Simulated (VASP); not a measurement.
# TiO2 (Anatase): X-ray absorption with a core hole, part 2 of 4

Wanted: the near-edge structure of TiO2 (Anatase). The cell is of the anatase type, one of the forms listed for this formula. The start is a cell from a database of measured crystal structures.

VASP 6.6.1, plane waves and PAW; the level of theory is named at each step.

Still holding for the runs below: This run has no spin polarisation, although Ti can carry a moment.

So far. Step 2 (Relaxation): At PBE, with these data sets, the largest force is down to 0.0010 eV/Å.

**3. Supercell without a hole**

This step: LDA, no spin polarisation; plane waves and PAW (O, Ti_sv, O) (VASP 6.6.1).

System of this step: TiO2 (Anatase). The cell holds 72 atoms: 48 O and 24 Ti. Cell: a = 10.916 Å, b = 10.916 Å, c = 16.375 Å, α = 139.4°, β = 139.4°, γ = 58.7°. It derives from TiO2 (Anatase), repeated 2×2×3. Nearest the centre at fractional (0.104, 0.104, 0.000): O1 at 0.00 Å, Ti14 at 1.93 Å, Ti22 at 1.93 Å, Ti2 at 1.99 Å, O57 at 2.48 Å, O49 at 2.48 Å, O72 at 2.79 Å, O62 at 2.79 Å.

The cell without a hole gives, with ICORELEVEL = 1, the Kohn-Sham core levels of the initial state. It is a supercell, which puts a hole 9.3 Å from its nearest image.

INCAR reads:

```
SYSTEM = TiO2
PREC = Accurate
ENCUT = 400
EDIFF = 1E-05
NELM = 100
ISMEAR = 0
SIGMA = 0.05
LREAL = Auto
ALGO = Fast
GGA = CA
NBANDS = 344
LASPH = .TRUE.
LWAVE = .FALSE.
LCHARG = .FALSE.
NCORE = 8
ICORELEVEL = 1
```

POSCAR reads:

```
TiO2
1.0
   -3.7842000000      3.7842000000      9.5146000000
    3.7842000000     -3.7842000000      9.5146000000
    5.6763000000      5.6763000000    -14.2719000000
O Ti O
1 24 47
Direct
    0.1044752539      0.1044752539      0.0000000000
    0.0000000000      0.0000000000      0.0000000000
    0.0000000000      0.0000000000      0.3333333333
    0.0000000000      0.0000000000      0.6666666667
    0.0000000000      0.5000000000      0.0000000000
    0.0000000000      0.5000000000      0.3333333333
    0.0000000000      0.5000000000      0.6666666667
    0.5000000000      0.0000000000      0.0000000000
    0.5000000000      0.0000000000      0.3333333333
    0.5000000000      0.0000000000      0.6666666667
    0.5000000000      0.5000000000      0.0000000000
    0.5000000000      0.5000000000      0.3333333333
    0.5000000000      0.5000000000      0.6666666667
    0.3750000000      0.1250000000      0.1666666667
    0.3750000000      0.1250000000      0.5000000000
    0.3750000000      0.1250000000      0.8333333333
    0.3750000000      0.6250000000      0.1666666667
    0.3750000000      0.6250000000      0.5000000000
    0.3750000000      0.6250000000      0.8333333333
    0.8750000000      0.1250000000      0.1666666667
    0.8750000000      0.1250000000      0.5000000000
    0.8750000000      0.1250000000      0.8333333333
    0.8750000000      0.6250000000      0.1666666667
    0.8750000000      0.6250000000      0.5000000000
    0.8750000000      0.6250000000      0.8333333333
    0.1044752539      0.1044752539      0.3333333333
    0.1044752539      0.1044752539      0.6666666667
    0.1044752539      0.6044752539      0.0000000000
    0.1044752539      0.6044752539      0.3333333333
    0.1044752539      0.6044752539      0.6666666667
    0.6044752539      0.1044752539      0.0000000000
    0.6044752539      0.1044752539      0.3333333333
    0.6044752539      0.1044752539      0.6666666667
    0.6044752539      0.6044752539      0.0000000000
    0.6044752539      0.6044752539      0.3333333333
    0.6044752539      0.6044752539      0.6666666667
    0.4794752539      0.2294752539      0.1666666667
    0.4794752539      0.2294752539      0.5000000000
    0.4794752539      0.2294752539      0.8333333333
    0.4794752539      0.7294752539      0.1666666667
    0.4794752539      0.7294752539      0.5000000000
    0.4794752539      0.7294752539      0.8333333333
    0.9794752539      0.2294752539      0.1666666667
    0.9794752539      0.2294752539      0.5000000000
    0.9794752539      0.2294752539      0.8333333333
    0.9794752539      0.7294752539      0.1666666667
    0.9794752539      0.7294752539      0.5000000000
    0.9794752539      0.7294752539      0.8333333333
    0.2705247461      0.0205247461      0.1666666667
    0.2705247461      0.0205247461      0.5000000000
    0.2705247461      0.0205247461      0.8333333333
    0.2705247461      0.5205247461      0.1666666667
    0.2705247461      0.5205247461      0.5000000000
    0.2705247461      0.5205247461      0.8333333333
    0.7705247461      0.0205247461      0.1666666667
    0.7705247461      0.0205247461      0.5000000000
    0.7705247461      0.0205247461      0.8333333333
    0.7705247461      0.5205247461      0.1666666667
    0.7705247461      0.5205247461      0.5000000000
    0.7705247461      0.5205247461      0.8333333333
    0.3955247461      0.3955247461      0.0000000000
    0.3955247461      0.3955247461      0.3333333333
    0.3955247461      0.3955247461      0.6666666667
    0.3955247461      0.8955247461      0.0000000000
    0.3955247461      0.8955247461      0.3333333333
    0.3955247461      0.8955247461      0.6666666667
    0.8955247461      0.3955247461      0.0000000000
    0.8955247461      0.3955247461      0.3333333333
    0.8955247461      0.3955247461      0.6666666667
    0.8955247461      0.8955247461      0.0000000000
    0.8955247461      0.8955247461      0.3333333333
    0.8955247461      0.8955247461      0.6666666667
```

KPOINTS reads:

```
Automatic mesh
0
Gamma
2 2 2
0 0 0
```

The projector-augmented-wave data sets are O, Ti_sv and O (PBE family, release 64).

The run is started by

```bash
> mpirun -np 8 vasp_std
```

What it wrote:

```text
[banner, memory and clock lines left out]
running    8 mpi-ranks, on    1 nodes
 distrk:  each k-point on    8 cores,    1 groups
 distr:  one band on    8 cores,    1 groups

 POSCAR found type information on POSCAR O TiO
 POSCAR found :  3 types and      72 ions
 [... a notice as in an earlier step ...]

|                                                                             |
|               ----> ADVICE to this user running VASP <----                  |
|                                                                             |
|     You enforced a specific xc type in the INCAR file but a different       |
|     [... a line on the potential file left out ...]
|     I HOPE YOU KNOW WHAT YOU ARE DOING!                                     |
|                                                                             |

 LDA part: xc-table for (Slater(with rela. corr.)+CA(PZ))
 , standard interpolation
 POSCAR, INCAR and KPOINTS ok, starting setup
 FFT: planning ... GRIDC
 FFT: planning ... GRID_SOFT
 FFT: planning ... GRID
 WAVECAR not read
 entering main loop
       N       E                     dE             d eps       ncg     rms          rms(c)
DAV:   1     0.878851965949E+04    0.87885E+04   -0.23919E+05  5512   0.167E+03
DAV:   2     0.117654127179E+04   -0.76120E+04   -0.72539E+04  5504   0.563E+02
DAV:   3    -0.714243578398E+03   -0.18908E+04   -0.18332E+04  6512   0.251E+02
DAV:   4    -0.888339445412E+03   -0.17410E+03   -0.17351E+03  7816   0.837E+01
DAV:   5    -0.901641343427E+03   -0.13302E+02   -0.13296E+02  8720   0.182E+01    0.111E+02
RMM:   6    -0.708515582516E+03    0.19313E+03   -0.11590E+03  8188   0.620E+01    0.319E+01
RMM:   7    -0.703511985767E+03    0.50036E+01   -0.95503E+01  7872   0.204E+01    0.260E+01
RMM:   8    -0.707200560552E+03   -0.36886E+01   -0.61879E+01  8117   0.145E+01    0.223E+01
RMM:   9    -0.706364458727E+03    0.83610E+00   -0.21839E+01  8492   0.837E+00    0.474E+00
RMM:  10    -0.707563212029E+03   -0.11988E+01   -0.10448E+01  9556   0.398E+00    0.972E+00
WARNING in EDDRMM: call to ZHEGV failed, returncode =   8  4    122
RMM:  11    -0.707483171240E+03    0.80041E-01   -0.41818E+00  8488   0.420E+00    0.431E+00
RMM:  12    -0.707638927205E+03   -0.15576E+00   -0.18930E+00 10748   0.173E+00    0.460E+00
RMM:  13    -0.707699295680E+03   -0.60368E-01   -0.62329E-01 10809   0.817E-01    0.519E+00
RMM:  14    -0.707704998204E+03   -0.57025E-02   -0.16802E-01 10792   0.473E-01    0.518E+00
RMM:  15    -0.707691396599E+03    0.13602E-01   -0.61735E-02 10064   0.386E-01    0.451E+00
RMM:  16    -0.707654792475E+03    0.36604E-01   -0.64040E-02  9552   0.546E-01    0.299E+00
RMM:  17    -0.707647313903E+03    0.74786E-02   -0.22022E-02 10094   0.269E-01    0.252E+00
WARNING in EDDRMM: call to ZHEGV failed, returncode =   6  3     64
RMM:  18    -0.707645364255E+03    0.19496E-02   -0.65066E-03 10456   0.139E-01    0.225E+00
RMM:  19    -0.707634831744E+03    0.10533E-01   -0.26023E-02 10426   0.325E-01    0.123E+00
WARNING in EDDRMM: call to ZHEGV failed, returncode =   8  4    299
RMM:  20    -0.707632464482E+03    0.23673E-02   -0.27207E-02 10569   0.290E-01    0.425E-01
RMM:  21    -0.707632565095E+03   -0.10061E-03   -0.53582E-03 10353   0.125E-01    0.129E-01
WARNING in EDDRMM: call to ZHEGV failed, returncode =   8  4    287
WARNING in EDDRMM: call to ZHEGV failed, returncode =   8  4    126
RMM:  22    -0.707632619978E+03   -0.54883E-04   -0.17539E-03 10410   0.655E-02    0.225E-01
RMM:  23    -0.707632427394E+03    0.19258E-03   -0.51260E-04  9337   0.453E-02    0.146E-01
WARNING in EDDRMM: call to ZHEGV failed, returncode =   6  3    293
RMM:  24    -0.707632369836E+03    0.57558E-04   -0.43984E-04  9346   0.380E-02    0.881E-02
WARNING in EDDRMM: call to ZHEGV failed, returncode =   6  3    141
WARNING in EDDRMM: call to ZHEGV failed, returncode =   6  3    241
WARNING in EDDRMM: call to ZHEGV failed, returncode =   6  3    266
RMM:  25    -0.707632371474E+03   -0.16388E-05   -0.18498E-04 10006   0.238E-02    0.547E-02
RMM:  26    -0.707632370284E+03    0.11900E-05   -0.49746E-05  7241   0.144E-02
   1 F= -.70763237E+03 E0= -.70763237E+03  d E =-.154898E-10
```

It took 27 min on 8 MPI ranks of Intel Xeon 6975P-C (Granite Rapids), shared host; peak memory 2.5 GiB; 2.9 h of CPU time.

From OUTCAR (step 3):

```text
  LATTYP: Found a base centered monoclinic cell.
 ALAT       =    18.6625471648
 B/A-ratio  =     0.5735194575
 C/A-ratio  =     0.5000000000
 COS(beta)  =    -0.4801605566

 Subroutine GETGRP returns: Found  1 space group operations
 (whereof  1 operations were pure point group operations)

The static configuration has the point symmetry C_1 .

 Found      8 irreducible k-points:

   k-points           NKPTS =      8   k-points in BZ     NKDIM =      8   number of bands    NBANDS=    344

   dimension x,y,z NGX =    72 NGY =   72 NGZ =  108
   dimension x,y,z NGXF=   144 NGYF=  144 NGZF=  216

   ENCUT  =  400.0 eV  29.40 Ry    5.42 a.u.  17.80 17.80 26.70*2*pi/ulx,y,z

   NELECT =     576.0000    total number of electrons

 the core state eigenenergies are
   1-  1s   -501.3494
   2-  1s  -4859.4831  2s   -528.4355  2p   -435.6921
   3-  1s  -4859.4831  2s   -528.4355  2p   -435.6921
   4-  1s  -4859.4831  2s   -528.4355  2p   -435.6921
   5-  1s  -4859.4831  2s   -528.4355  2p   -435.6921
   6-  1s  -4859.4831  2s   -528.4355  2p   -435.6921
   7-  1s  -4859.4831  2s   -528.4355  2p   -435.6921
   8-  1s  -4859.4831  2s   -528.4355  2p   -435.6921
   9-  1s  -4859.4831  2s   -528.4355  2p   -435.6921
  10-  1s  -4859.4831  2s   -528.4355  2p   -435.6921
  11-  1s  -4859.4832  2s   -528.4356  2p   -435.6921
  12-  1s  -4859.4831  2s   -528.4355  2p   -435.6921
  13-  1s  -4859.4831  2s   -528.4355  2p   -435.6921
  14-  1s  -4859.4831  2s   -528.4355  2p   -435.6921
  15-  1s  -4859.4831  2s   -528.4355  2p   -435.6921
  16-  1s  -4859.4831  2s   -528.4355  2p   -435.6921
  17-  1s  -4859.4831  2s   -528.4355  2p   -435.6921
  18-  1s  -4859.4831  2s   -528.4355  2p   -435.6921
  19-  1s  -4859.4831  2s   -528.4355  2p   -435.6921
  20-  1s  -4859.4831  2s   -528.4355  2p   -435.6921
  21-  1s  -4859.4831  2s   -528.4355  2p   -435.6921
  22-  1s  -4859.4831  2s   -528.4355  2p   -435.6921
  23-  1s  -4859.4831  2s   -528.4355  2p   -435.6921
  24-  1s  -4859.4831  2s   -528.4355  2p   -435.6921
  25-  1s  -4859.4831  2s   -528.4355  2p   -435.6921
  26-  1s   -501.3494
  27-  1s   -501.3494
  28-  1s   -501.3494
  29-  1s   -501.3495
  30-  1s   -501.3494
  31-  1s   -501.3495
  32-  1s   -501.3494
  33-  1s   -501.3494
  34-  1s   -501.3494
  35-  1s   -501.3494
  36-  1s   -501.3495
  37-  1s   -501.3494
  38-  1s   -501.3494
  39-  1s   -501.3494
[...]
71-  1s   -501.3494
  72-  1s   -501.3494

 E-fermi :   3.2276

 k-point     1 :       0.0000    0.0000    0.0000
  band No.  band energies     occupation
    ...
    284       2.6169      2.00000
    285       2.9240      2.00000
    286       2.9240      2.00000
    287       3.0005      2.00000
    288       3.0005      2.00000
    289       5.0099      0.00000
    290       5.7755      0.00000
    291       5.8855      0.00000
    292       5.8858      0.00000
    293       5.8859      0.00000
    ...

 k-point     2 :       0.5000    0.0000   -0.0000
  band No.  band energies     occupation
    ...
    284       2.6822      2.00000
    285       2.7364      2.00000
    286       2.7364      2.00000
    287       2.8822      2.00000
    288       2.8822      2.00000
    289       5.6578      0.00000
    290       5.6580      0.00000
    291       5.8926      0.00000
    292       5.8938      0.00000
    293       5.9039      0.00000
    ...

  Total      -64.4014618    -64.4026084    -67.4634417     -0.0085441      0.0792925      0.0792438
  in kB     -126.2165658   -126.2188130   -132.2175568     -0.0167450      0.1554007      0.1553051
  external PRESSURE =    -128.2176452 kB  Pullay stress =       0.0000000 kB

  energy-cutoff  :      400.00
  volume of cell :      817.50
      direct lattice vectors                 reciprocal lattice vectors
    -3.784200000  3.784200000  9.514600000     0.000000000  0.132128323  0.052550817
     3.784200000 -3.784200000  9.514600000     0.132128323  0.000000000  0.052550817
     5.676300000  5.676300000-14.271900000     0.088085549  0.088085549  0.000000000

 POSITION                                       TOTAL-FORCE (eV/Angst)
 -----------------------------------------------------------------------------------
      0.00000      0.00000      1.98808        -0.000196     -0.000078     -0.211012
      0.00000      0.00000      0.00000        -0.000013      0.000020      0.000116
      1.89210      1.89210     -4.75730        -0.000053     -0.000004     -0.000076
      3.78420      3.78420     -9.51460         0.000014     -0.000002      0.000013
      1.89210     -1.89210      4.75730         0.000082     -0.000069     -0.000053
      3.78420     -0.00000      0.00000         0.000100     -0.000023     -0.000102
      5.67630      1.89210     -4.75730         0.000011     -0.000044     -0.000044
     -1.89210      1.89210      4.75730        -0.000050     -0.000136      0.000033
     -0.00000      3.78420      0.00000        -0.000064     -0.000120      0.000014
      1.89210      5.67630     -4.75730         0.000075      0.000111      0.000129
      0.00000      0.00000      9.51460         0.000081     -0.000010      0.000161
      1.89210      1.89210      4.75730         0.000049      0.000054     -0.000146
      3.78420      3.78420     -0.00000         0.000081      0.000226     -0.000056
      0.00000      1.89210      2.37865         0.000022     -0.000102     -0.000100
      1.89210      3.78420     -2.37865        -0.000030      0.000146      0.000019
      3.78420      5.67630     -7.13595         0.000241     -0.000240     -0.000158
      1.89210      0.00000      7.13595        -0.000046     -0.000186     -0.000065
      3.78420      1.89210      2.37865        -0.000046     -0.000014      0.000140
      5.67630      3.78420     -2.37865        -0.000017     -0.000053     -0.000060
     -1.89210      3.78420      7.13595        -0.000059     -0.000089     -0.000081
      0.00000      5.67630      2.37865         0.000153     -0.000038      0.000123
      1.89210      7.56840     -2.37865        -0.000101     -0.000097      0.000037
      0.00000      1.89210     11.89325        -0.000098     -0.000239     -0.000095
      1.89210      3.78420      7.13595        -0.000140     -0.000124     -0.000050
      3.78420      5.67630      2.37865         0.000066     -0.000103     -0.000141
      1.89210      1.89210     -2.76922        -0.000210     -0.000111     -0.210929
      3.78420      3.78420     -7.52652        -0.000202     -0.000130     -0.210987
      1.89210     -1.89210      6.74538        -0.000197     -0.000081     -0.211013
      3.78420     -0.00000      1.98808        -0.000192     -0.000079     -0.210994
      5.67630      1.89210     -2.76922        -0.000204     -0.000090     -0.210948
     -1.89210      1.89210      6.74538        -0.000202     -0.000083     -0.210947
     -0.00000      3.78420      1.98808        -0.000191     -0.000074     -0.211006
      1.89210      5.67630     -2.76922        -0.000185     -0.000060     -0.210980
      0.00000      0.00000     11.50268        -0.000195     -0.000099     -0.210969
      1.89210      1.89210      6.74538        -0.000197     -0.000089     -0.210973
      3.78420      3.78420      1.98808        -0.000185     -0.000105     -0.210976
      0.00000      1.89210      4.36673        -0.000106     -0.000185     -0.210988
      1.89210      3.78420     -0.39057        -0.000131     -0.000163     -0.210989
[...]
-----------------------------------------------------------------------------------
    total drift:                                0.000428     -0.001555     -0.000788

  FREE ENERGIE OF THE ION-ELECTRON SYSTEM (eV)
  ---------------------------------------------------
  free  energy   TOTEN  =      -707.6323702845 eV

  energy  without entropy=     -707.6323702845  energy(sigma->0) =     -707.63237028

[... 6 further parts left out ...]
```

These are scalar-relativistic Kohn-Sham levels of the ground state, with no core hole, so they are not binding energies. The PAW data sets were made with PBE, though LDA sets exist; this is a small mismatch.

Numbers from this step:

```yaml
free_energy_toten: -707.6324 eV
fermi_energy: 3.228 eV
pressure: -12.82 GPa
```

The two shallowest core shells, for the first atom of each element alone. Core levels, by row:

```
atom  shell  level below the valence-band top (eV)
  O1     1s                                  504.4
 Ti2     2s                                  531.4
 Ti2     2p                                  438.7
```

(Part 2 of 4 ends here.)

[Lines on the potential files, build, host, timing and source positions are cut from VASP's logs without a mark.]

[Logs are printed without paths, hosts, clocks, repeated set-up lines and the standing remarks that a program may print on its own settings, such as how far it seeks lower states.]

[Hosts, paths, dates, database ids (printed as entryN), source tags and the programs' standing remarks are cut or masked in the printed files.]
